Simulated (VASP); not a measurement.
# Settings for GaN: GW0, energies updated in G on PBE

GaN, F-43m (no. 216), 2 atoms in the cell. PBE, GW; PAW potentials Ga_d_GW, N_GW (PBE set). VASP 6.6.1.

Wanted: quasiparticle gap at the zone centre within 0.1 eV; correction of the gap between the band edges on the mesh within 0.1 eV.

GW scheme: evGW0; Orbital cutoff (eV): 500; Frequency points: 96.

Correction of the gap between the band edges on the mesh: the quasiparticle gap less the starting one, each between the band edges on the mesh, wherever they lie.

POSCAR:
```
GaN
1.0
    0.0000000000      2.2535006075      2.2535006075
    2.2535006075      0.0000000000      2.2535006075
    2.2535006075      2.2535006075      0.0000000000
Ga N
1 1
Direct
    0.0000000000      0.0000000000      0.0000000000
    0.2500000000      0.2500000000      0.2500000000
```

The series start from Iterations: 4; Levels updated: filled + 8; Response cutoff (eV): 130; Band count (at most all that the basis holds): filled + 0.8 x plane waves under ENCUTGW; k mesh: 2 2 2. Each series keeps the choices made before it, and each single choice may use up half of a tolerance. Times cover all steps of a run.

## Iterations

| Iterations | Quasiparticle gap at the zone centre (eV) | Correction of the gap between the band edges on the mesh (eV) | Time (s) |
|---|---|---|---|
| 1 | 2.17 | 0.69 | 4.1 |
| 2 | 2.30 | 0.81 | 4.5 |
| 3 | 2.32 | 0.83 | 4.9 |
| 4 | 2.32 | 0.83 | 5.4 |
| 6 (reference) | 2.32 | 0.84 | 6.2 |

## Levels updated

| Levels updated | Quasiparticle gap at the zone centre (eV) | Correction of the gap between the band edges on the mesh (eV) | Time (s) |
|---|---|---|---|
| filled + 2 | 2.30 | 0.81 | 4.3 |
| filled + 4 | 2.30 | 0.81 | 4.4 |
| filled + 8 | 2.30 | 0.81 | 4.5 |
| filled + 16 | 2.29 | 0.81 | 4.7 |
| filled + 32 (reference) | 2.29 | 0.80 | 5.1 |

## Response cutoff (eV)

| Response cutoff (eV) | Quasiparticle gap at the zone centre (eV) | Correction of the gap between the band edges on the mesh (eV) | Time (s) |
|---|---|---|---|
| 50 | 2.10 | 0.62 | 3.8 |
| 100 | 2.23 | 0.74 | 4.0 |
| 130 | 2.30 | 0.81 | 4.3 |
| 150 | 2.32 | 0.83 | 4.8 |
| 200 (reference) | 2.35 | 0.87 | 5.9 |

## Band count (at most all that the basis holds)

| Band count (at most all that the basis holds) | Quasiparticle gap at the zone centre (eV) | Correction of the gap between the band edges on the mesh (eV) | Time (s) |
|---|---|---|---|
| filled + 0.15 x plane waves under ENCUTGW | 2.22 | 0.74 | 4.2 |
| filled + 0.4 x plane waves under ENCUTGW | 2.26 | 0.77 | 4.4 |
| filled + 0.8 x plane waves under ENCUTGW | 2.32 | 0.83 | 4.8 |
| filled + 1.5 x plane waves under ENCUTGW | 2.32 | 0.83 | 5.0 |
| filled + 2.0 x plane waves under ENCUTGW (reference) | 2.31 | 0.83 | 5.5 |

## k mesh

| k mesh | Quasiparticle gap at the zone centre (eV) | Correction of the gap between the band edges on the mesh (eV) | Time (s) |
|---|---|---|---|
| 2 2 2 | 2.32 | 0.83 | 4.8 |
| 3 3 3 | 2.76 | 1.10 | 6.7 |
| 4 4 4 (reference) | 2.94 | 1.23 | 16 |

## Question

The rows run from the loosest to the tightest. For each series: choose the loosest value from which every tighter one stays within half of the tolerance.

## Answer

- Iterations: 2
- Levels updated: filled + 2
- Response cutoff (eV): 150
- Band count (at most all that the basis holds): filled + 0.8 x plane waves under ENCUTGW
- k mesh: 4 4 4, the tightest run, since the next looser one is off by more than half of the tolerance (convergence isn't shown beyond it)

A joint check of all choices isn't shown.

## The input

INCAR.step1:
```
SYSTEM = GaN
  PREC = Accurate
  ENCUT = 500
  ISMEAR = 0
  SIGMA = 0.05
  LASPH = .TRUE.
  LREAL = .FALSE.
  GGA = PE
  ALGO = Normal
  EDIFF = 1E-8
  NELM = 150
  LWAVE = .TRUE.
  LCHARG = .FALSE.
```

INCAR.step2, as INCAR.step1 but for:
```
- ALGO = Normal
- NELM = 150
+ ALGO = Exact
+ NELM = 1
+ ISTART = 1
+ NBANDS = 84
+ LOPTICS = .TRUE.
```

INCAR.step3:
```
SYSTEM = GaN
  PREC = Accurate
  ENCUT = 500
  ISMEAR = 0
  SIGMA = 0.05
  LASPH = .TRUE.
  LREAL = .FALSE.
  GGA = PE
  ALGO = EVGW0
  NBANDS = 84
  NBANDSGW = 11
  ENCUTGW = 150
  NOMEGA = 96
  PRECFOCK = Fast
  ISTART = 1
  LWAVE = .FALSE.
  LCHARG = .FALSE.
  NELMGW = 2
  OMEGAMAX = 30
```

KPOINTS:
```
Automatic mesh
0
Gamma
  4 4 4
  0 0 0
```

Commands (each step's output is kept before the next begins):
```
cat potpaw_PBE.64/Ga_d_GW/POTCAR potpaw_PBE.64/N_GW/POTCAR > POTCAR
cp INCAR.step1 INCAR
mpirun -np 4 vasp_std > vasp.out
cp INCAR.step2 INCAR
mpirun -np 4 vasp_std > vasp.out
cp INCAR.step3 INCAR
mpirun -np 4 vasp_std > vasp.out
```

Limits: the gap still moves by 0.18 eV in the last iteration.

The chosen input took VASP 6.6.1 16 s on 4 cores (Intel Xeon 6975P-C (Granite Rapids)), a shared host.

## An input that fails: LOPTICS left out

It runs to its end, but against the unchanged starting input it is off by 6.70 eV in the quasiparticle gap at the zone centre, 6.70 eV in the correction of the gap between the band edges on the mesh.

Changes against the starting input:
```
(step 2)
- LOPTICS = True
```
